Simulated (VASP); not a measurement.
# CaPb3 (Pm-3m) in VASP: further runs, part 2 of 2

VASP 6.6.1.

## (4) Single point, r2SCAN

This run uses another cell than the first one, of 29.17 Å³/atom.

Input file POSCAR:

```
CaPb3
1.0
    4.8867074000      0.0000000000      0.0000000000
    0.0000000000      4.8867074000      0.0000000000
    0.0000000000      0.0000000000      4.8867074000
Ca Pb
1 3
Direct
    0.0000000000      0.0000000000      0.0000000000
    0.0000000000      0.5000000000      0.5000000000
    0.5000000000      0.0000000000      0.5000000000
    0.5000000000      0.5000000000      0.0000000000
```

Input file INCAR.step1:

```
ALGO = Normal ; EDIFF = 1E-4
ENCUT = 520 ; GGA = PE
ISMEAR = -1 ; LASPH = T
LCHARG = F ; LREAL = F
LWAVE = T ; NBANDS = 34
NELM = 60 ; PREC = Accurate
SIGMA = 0.1
```

Input file INCAR.step2:

```
ALGO = Normal ; EDIFF = 1E-6
ENCUT = 520 ; ISIF = 2
ISMEAR = -1 ; ISTART = 1
LASPH = T ; LCHARG = F
LMIXTAU = T ; LREAL = F
LWAVE = F ; METAGGA = R2SCAN
NBANDS = 34 ; NELM = 60
PREC = Accurate ; SIGMA = 0.1
```

Input file KPOINTS:

```
k-points
0
Gamma
  7 7 7
```

Potentials or basis: VASP PAW PBE potentials, release 64 (Ca_sv, Pb_d).

Started as:

```console
$ cat potpaw_PBE.64/Ca_sv/POTCAR potpaw_PBE.64/Pb_d/POTCAR > POTCAR
$ cp INCAR.step1 INCAR
$ mpirun -np 1 vasp_std > vasp.out
$ cp INCAR.step2 INCAR
$ mpirun -np 1 vasp_std > vasp.out
```

OUTCAR:

```text
EDIFF = 1E-6
   ENCUT = 520
   ISIF = 2
   ISMEAR = -1
   ISTART = 1
   LASPH = T
   LREAL = F
   METAGGA = R2SCAN
   NELM = 60
   PREC = Accurate

 ion  position               nearest neighbor table
   1  0.000  0.000  0.000-   2 3.46   3 3.46   4 3.46   2 3.46   3 3.46   2 3.46   4 3.46   2 3.46
                             3 3.46   4 3.46   3 3.46   4 3.46
   2  0.000  0.500  0.500-   1 3.46   3 3.46   4 3.46   1 3.46   4 3.46   1 3.46   3 3.46   1 3.46
                             3 3.46   4 3.46   4 3.46   3 3.46
   3  0.500  0.000  0.500-   1 3.46   2 3.46   4 3.46   1 3.46   4 3.46   2 3.46   4 3.46   4 3.46
                             1 3.46   2 3.46   1 3.46   2 3.46
   4  0.500  0.500  0.000-   1 3.46   2 3.46   3 3.46   2 3.46   3 3.46   1 3.46   3 3.46   3 3.46
                             1 3.46   2 3.46   2 3.46   1 3.46

  LATTYP: Found a simple cubic cell.
 ALAT       =     4.8867074000

  Lattice vectors:

 A1 = (   4.8867074000,   0.0000000000,   0.0000000000)
 A2 = (   0.0000000000,   4.8867074000,   0.0000000000)
 A3 = (   0.0000000000,   0.0000000000,   4.8867074000)

Analysis of symmetry for initial positions (statically):
=====================================================================
 Subroutine PRICEL returns:
 Original cell was already a primitive cell.

 Routine SETGRP: Setting up the symmetry group for a
 simple cubic supercell.

 Subroutine GETGRP returns: Found 48 space group operations
 (whereof 48 operations were pure point group operations)
 out of a pool of 48 trial point group operations.

The static configuration has the point symmetry O_h .

Analysis of symmetry for dynamics (positions and initial velocities):
=====================================================================
 Subroutine PRICEL returns:
 Original cell was already a primitive cell.

 Routine SETGRP: Setting up the symmetry group for a
 simple cubic supercell.

 Subroutine GETGRP returns: Found 48 space group operations
 (whereof 48 operations were pure point group operations)
 out of a pool of 48 trial point group operations.

The dynamic configuration has the point symmetry O_h .

 Subroutine INISYM returns: Found 48 space group operations
 (whereof 48 operations are pure point group operations),
 and found     1 'primitive' translations

----------------------------------------------------------------------------------------

                                     Primitive cell

  volume of cell :     116.6941

  direct lattice vectors                    reciprocal lattice vectors
     4.886707400  0.000000000  0.000000000     0.204636766  0.000000000  0.000000000
     0.000000000  4.886707400  0.000000000     0.000000000  0.204636766  0.000000000
     0.000000000  0.000000000  4.886707400     0.000000000  0.000000000  0.204636766

  length of vectors
     4.886707400  4.886707400  4.886707400     0.204636766  0.204636766  0.204636766

  position of ions in fractional coordinates (direct lattice)
[... 25 lines left out ...]
     0.000000000  0.000000000  0.029233824     0.000000000  0.000000000  0.142857143

  Length of vectors
     0.029233824  0.029233824  0.029233824

  Shift w.r.t. Gamma in fractional coordinates (k-lattice)
     0.000000000  0.000000000  0.000000000

 Subroutine IBZKPT returns following result:
 ===========================================

 Found     20 irreducible k-points:

 Following reciprocal coordinates:
            Coordinates               Weight
  0.000000  0.000000  0.000000      1.000000
  0.142857  0.000000  0.000000      6.000000
  0.285714  0.000000  0.000000      6.000000
  0.428571  0.000000  0.000000      6.000000
  0.142857  0.142857  0.000000     12.000000
  0.285714  0.142857  0.000000     24.000000
[... 12 lines left out ...]
  0.428571  0.428571  0.285714     24.000000
  0.428571  0.428571  0.428571      8.000000
   k-points           NKPTS =     20   k-points in BZ     NKDIM =     20   number of bands    NBANDS=     34
   number of dos      NEDOS =    301   number of ions     NIONS =      4
   total plane-waves  NPLWV =  46656
   dimension x,y,z NGX =    36 NGY =   36 NGZ =   36
   dimension x,y,z NGXF=    72 NGYF=   72 NGZF=   72
   ions per type =               1   3
   NGX,Y,Z   is equivalent  to a cutoff of  12.25, 12.25, 12.25 a.u.
   NGXF,Y,Z  is equivalent  to a cutoff of  24.49, 24.49, 24.49 a.u.
 SYSTEM =  unknown system
   PREC   = accura    normal or accurate (medium, high low for compatibility)
   ISTART =      1    job   : 0-new  1-cont  2-samecut
   ICHARG =      0    charge: 1-file 2-atom 10-const
   ISPIN  =      1    spin polarized calculation?
   LNONCOLLINEAR =      F non collinear calculations
   LSORBIT =      F    spin-orbit coupling
   LASPH  =      T    aspherical Exc in radial PAW
   ENCUT  =  520.0 eV  38.22 Ry    6.18 a.u.   9.09  9.09  9.09*2*pi/ulx,y,z
   NELM   =     60;   NELMIN=  2; NELMDL=  0     # of ELM steps
   EDIFF  = 0.1E-05   stopping-criterion for ELM
   LREAL  =      F    real-space projection
   EDIFFG = 0.1E-04   stopping-criterion for IOM
   NSW    =      0    number of steps for IOM
   IBRION =     -1    ionic relax: 0-MD 1-quasi-New 2-CG
   NFREE  =      0    steps in history (QN), initial steepest desc. (CG)
   ISIF   =      2    stress and relaxation
   ISYM   =      2    0-nonsym 1-usesym 2-fastsym
   POTIM  = 0.5000    time-step for ionic-motion
   TEBEG  =    0.0;   TEEND  =   0.0 temperature during run
   PSTRESS=    0.0 pullay stress
   NELECT =      52.0000    total number of electrons
   NUPDOWN=      -1.0000    fix difference up-down
   EMIN   =  10.00;   EMAX   =-10.00  energy-range for DOS
   EFERMI =   0.00;   METHOD = LEGACY
   ISMEAR =    -1;   SIGMA  =   0.10  broadening in eV -4-tet -1-fermi 0-gaus
   EFERMI_NEDOS =   21; number of points for ismear=-14 and -15
   IALGO  =     38    algorithm
   IMIX   =      4    mixing-type and parameters
     AMIX     =   0.40;   BMIX     =  1.00
     AMIX_MAG =   1.60;   BMIX_MAG =  1.00
  volume/ion in A,a.u.               =      29.17       196.87
  Fermi-wavevector in a.u.,A,eV,Ry     =   1.250431  2.362971 21.273754  1.563577
  Thomas-Fermi vector in A             =   2.384425
   LORBIT       =      0    0 simple, 1 ext, 2 COOP (PROOUT), +10 PAW based schemes
   METAGGA = R2SCAN    functional components
   LHFCALC =     F    Hartree Fock is set to
   AEXX    =    0.0000 exact exchange contribution
   IVDW    =     0    specifies the selected vdW correction
   LEPSILON=     F    determine dielectric tensor
   LRPA    =     F    only Hartree local field effects (RPA)
 non-spin polarized calculation
  energy-cutoff  :      520.00
  volume of cell :      116.69
 maximum number of plane-waves:      3162
   NGX = 19   NGY = 19   NGZ = 19

 number of electron      52.0000010 magnetization

 Free energy of the ion-electron system (eV)
  ---------------------------------------------------
  ext. energy  EPLUGINS =         0.00000000
  ---------------------------------------------------
  free energy    TOTEN  =      -177.44170905 eV

  energy without entropy =     -177.37124353  energy(sigma->0) =     -177.40647629

 E-fermi :   6.6243     XC(G=0): -10.7382

 val. band max:        6.5634122042   @ k =   0.2857   0.0000   0.0000
 cond. band min:       6.6269008065   @ k =   0.4286   0.2857   0.0000
 fundamental gap:      0.0634886024
 Fermi energy:         6.6243079324

 k-point     1 :       0.0000    0.0000    0.0000
  band No.  band energies     occupation
      1     -36.7903      2.00000
      2     -16.9383      2.00000
      3     -16.9383      2.00000
      4     -16.9383      2.00000
      5     -11.1006      2.00000
      6     -11.1006      2.00000
[... 729 lines left out ...]
     33      12.2473      0.00000
     34      12.2479      0.00000

------------------------ aborting loop because EDIFF is reached ----------------------------------------

  FORCE on cell =-STRESS in cart. coord.  units (eV):
  Direction    XX          YY          ZZ          XY          YZ          ZX
  --------------------------------------------------------------------------------------
  -------------------------------------------------------------------------------------
  Total        0.6519085      0.6519085      0.6519085      0.0000000      0.0000000      0.0000000
  in kB        8.9505194      8.9505194      8.9505194      0.0000000      0.0000000      0.0000000
  external PRESSURE =       8.9505194 kB  Pullay stress =       0.0000000 kB

 VOLUME and BASIS-vectors are now :
 -----------------------------------------------------------------------------
  energy-cutoff  :      520.00
  volume of cell :      116.69
      direct lattice vectors                 reciprocal lattice vectors
     4.886707400  0.000000000  0.000000000     0.204636766  0.000000000  0.000000000
     0.000000000  4.886707400  0.000000000     0.000000000  0.204636766  0.000000000
     0.000000000  0.000000000  4.886707400     0.000000000  0.000000000  0.204636766

 POSITION                                       TOTAL-FORCE (eV/Angst)
 -----------------------------------------------------------------------------------
      0.00000      0.00000      0.00000         0.000000      0.000000      0.000000
      0.00000      2.44335      2.44335         0.000000      0.000000      0.000000
      2.44335      0.00000      2.44335         0.000000      0.000000      0.000000
      2.44335      2.44335      0.00000         0.000000      0.000000      0.000000
 -----------------------------------------------------------------------------------
    total drift:                                0.000000      0.000000      0.000000

  FREE ENERGIE OF THE ION-ELECTRON SYSTEM (eV)
  ---------------------------------------------------
  free  energy   TOTEN  =      -177.4417090509 eV

  energy  without entropy=     -177.3712435278  energy(sigma->0) =     -177.40647629
```

It took 1.7 min on 1 thread of Intel Xeon 6975P-C (Granite Rapids), shared host; peak memory 0.25 GiB.

What came out:

| Property | Result |
| --- | --- |
| Free energy | -177.4417 eV |
| Pressure | 0.9 GPa |
| Band gap on the k mesh | zero (bands 26 and 27 overlap by 2.19 eV) |

Caveat: the PAW data sets were made with another functional, which shifts forces and pressure a little; spin-orbit coupling is left out, which moves the levels of the heavy elements.

## (5) Single point, r2SCAN

This run uses another cell than the first one, of 29.77 Å³/atom.

Input file POSCAR:

```
CaPb3
1.0
    4.9197266906      0.0000000000      0.0000000000
    0.0000000000      4.9197266906      0.0000000000
    0.0000000000      0.0000000000      4.9197266906
Ca Pb
1 3
Direct
    0.0000000000      0.0000000000      0.0000000000
    0.0000000000      0.5000000000      0.5000000000
    0.5000000000      0.0000000000      0.5000000000
    0.5000000000      0.5000000000      0.0000000000
```

Input file INCAR.step1:

```
SYSTEM = CaPb3
ALGO = Normal
EDIFF = 1E-4
ENCUT = 520
GGA = PE
ISMEAR = -1
LASPH = .True.
LCHARG = .False.
LREAL = .False.
LWAVE = .True.
NBANDS = 34
NELM = 60
PREC = Accurate
SIGMA = 0.1
```

Input file INCAR.step2:

```
SYSTEM = CaPb3
ALGO = Normal
EDIFF = 1E-6
ENCUT = 520
ISIF = 2
ISMEAR = -1
ISTART = 1
LASPH = .True.
LCHARG = .False.
LMIXTAU = .True.
LREAL = .False.
LWAVE = .False.
METAGGA = R2SCAN
NBANDS = 34
NELM = 60
PREC = Accurate
SIGMA = 0.1
```

Input file KPOINTS:

```
k-points
0
Gamma
  7 7 7
  0 0 0
```

Potentials or basis: VASP PAW PBE potentials, release 64 (Ca_sv, Pb_d).

Started as:

```console
$ cat potpaw_PBE.64/Ca_sv/POTCAR potpaw_PBE.64/Pb_d/POTCAR > POTCAR
$ cp INCAR.step1 INCAR
$ mpirun -np 1 vasp_std > vasp.out
$ cp INCAR.step2 INCAR
$ mpirun -np 1 vasp_std > vasp.out
```

OUTCAR:

```text
SYSTEM = CaPb3
   EDIFF = 1E-6
   ENCUT = 520
   ISIF = 2
   ISMEAR = -1
   ISTART = 1
   LASPH = .True.
   LREAL = .False.
   METAGGA = R2SCAN
   NELM = 60
   PREC = Accurate

 ion  position               nearest neighbor table
   1  0.000  0.000  0.000-   2 3.48   3 3.48   4 3.48   2 3.48   3 3.48   2 3.48   4 3.48   2 3.48
                             3 3.48   4 3.48   3 3.48   4 3.48
   2  0.000  0.500  0.500-   1 3.48   3 3.48   4 3.48   1 3.48   4 3.48   1 3.48   3 3.48   1 3.48
                             3 3.48   4 3.48   4 3.48   3 3.48
   3  0.500  0.000  0.500-   1 3.48   2 3.48   4 3.48   1 3.48   4 3.48   2 3.48   4 3.48   4 3.48
                             1 3.48   2 3.48   1 3.48   2 3.48
   4  0.500  0.500  0.000-   1 3.48   2 3.48   3 3.48   2 3.48   3 3.48   1 3.48   3 3.48   3 3.48
                             1 3.48   2 3.48   2 3.48   1 3.48

  LATTYP: Found a simple cubic cell.
 ALAT       =     4.9197266906

  Lattice vectors:

 A1 = (   4.9197266906,   0.0000000000,   0.0000000000)
 A2 = (   0.0000000000,   4.9197266906,   0.0000000000)
 A3 = (   0.0000000000,   0.0000000000,   4.9197266906)

Analysis of symmetry for initial positions (statically):
[... 174 lines left out ...]
 val. band max:        6.4012192524   @ k =   0.4286   0.2857   0.0000
 cond. band min:       6.4365336952   @ k =   0.4286   0.1429   0.0000
 fundamental gap:      0.0353144428
 Fermi energy:         6.4199695842

 k-point     1 :       0.0000    0.0000    0.0000
  band No.  band energies     occupation
      1     -37.0458      2.00000
      2     -17.1878      2.00000
      3     -17.1878      2.00000
      4     -17.1878      2.00000
      5     -11.2713      2.00000
      6     -11.2713      2.00000
[... 729 lines left out ...]
     33      11.9402      0.00000
     34      11.9408      0.00000

------------------------ aborting loop because EDIFF is reached ----------------------------------------

  FORCE on cell =-STRESS in cart. coord.  units (eV):
  Direction    XX          YY          ZZ          XY          YZ          ZX
  --------------------------------------------------------------------------------------
  -------------------------------------------------------------------------------------
  Total        0.0154081      0.0154081      0.0154081     -0.0000000     -0.0000000     -0.0000000
  in kB        0.2073182      0.2073182      0.2073182     -0.0000000     -0.0000000     -0.0000000
  external PRESSURE =       0.2073182 kB  Pullay stress =       0.0000000 kB

 VOLUME and BASIS-vectors are now :
 -----------------------------------------------------------------------------
  energy-cutoff  :      520.00
  volume of cell :      119.08
      direct lattice vectors                 reciprocal lattice vectors
     4.919726691  0.000000000  0.000000000     0.203263324  0.000000000  0.000000000
     0.000000000  4.919726691  0.000000000     0.000000000  0.203263324  0.000000000
     0.000000000  0.000000000  4.919726691     0.000000000  0.000000000  0.203263324

 POSITION                                       TOTAL-FORCE (eV/Angst)
 -----------------------------------------------------------------------------------
      0.00000      0.00000      0.00000         0.000000      0.000000      0.000000
      0.00000      2.45986      2.45986         0.000000      0.000000      0.000000
      2.45986      0.00000      2.45986         0.000000      0.000000      0.000000
      2.45986      2.45986      0.00000         0.000000      0.000000      0.000000
 -----------------------------------------------------------------------------------
    total drift:                               -0.000000     -0.000000     -0.000000

  FREE ENERGIE OF THE ION-ELECTRON SYSTEM (eV)
  ---------------------------------------------------
  free  energy   TOTEN  =      -177.4498270708 eV

  energy  without entropy=     -177.3780856323  energy(sigma->0) =     -177.41395635
```

OUTCAR.step1:

```text
SYSTEM = CaPb3
   EDIFF = 1E-4
   ENCUT = 520
   GGA = PE
   ISMEAR = -1
   LASPH = .True.
[... 965 lines left out ...]
      0.00000      2.45986      2.45986         0.000000      0.000000      0.000000
      2.45986      0.00000      2.45986         0.000000      0.000000      0.000000
      2.45986      2.45986      0.00000         0.000000      0.000000      0.000000
 -----------------------------------------------------------------------------------
    total drift:                               -0.000000     -0.000000     -0.000000

  FREE ENERGIE OF THE ION-ELECTRON SYSTEM (eV)
  ---------------------------------------------------
  free  energy   TOTEN  =       -13.9108159197 eV

  energy  without entropy=      -13.8362792436  energy(sigma->0) =      -13.87354758
```

It took 2.2 min on 1 thread of Intel Xeon 6975P-C (Granite Rapids), shared host; peak memory 0.29 GiB.

What came out:

| Item | Value |
| --- | --- |
| Free energy | -177.4498 eV |
| Pressure | 0.0 GPa |
| Band gap on the k mesh | zero (bands 26 and 27 overlap by 2.19 eV) |

Levels at points of the mesh, in eV from the Fermi level:
```
           k point  band 24  band 25  band 26  band 27  band 28  band 29
(0.00, 0.00, 0.00)    -2.75    -2.75     2.17     2.17     2.17     2.29
```

Caveat: the PAW data sets were made with another functional, which shifts forces and pressure a little; spin-orbit coupling is left out, which moves the levels of the heavy elements.

## (6) The runs side by side

```tsv
cell	gap on the mesh (eV)	pressure (GPa)
a = 4.819 Å, 4 atoms	none	3.0
a = 4.853 Å, 4 atoms	none	1.9
a = 4.887 Å, 4 atoms	none	0.9
a = 4.920 Å, 4 atoms	none	0.0
```

Alike in all rows: task single point; level r2SCAN; potentials or basis VASP PAW PBE potentials, release 64 (Ca_sv, Pb_d); no spin polarisation; k mesh 7 × 7 × 7; cutoff (eV) 520; smearing fermi-dirac 0.1 eV.

Caveats: the PAW data sets were made with another functional, which shifts forces and pressure a little; spin-orbit coupling is left out, which moves the levels of the heavy elements.

Total energies depend on the potentials used, so only differences within one code and one set of settings carry meaning.
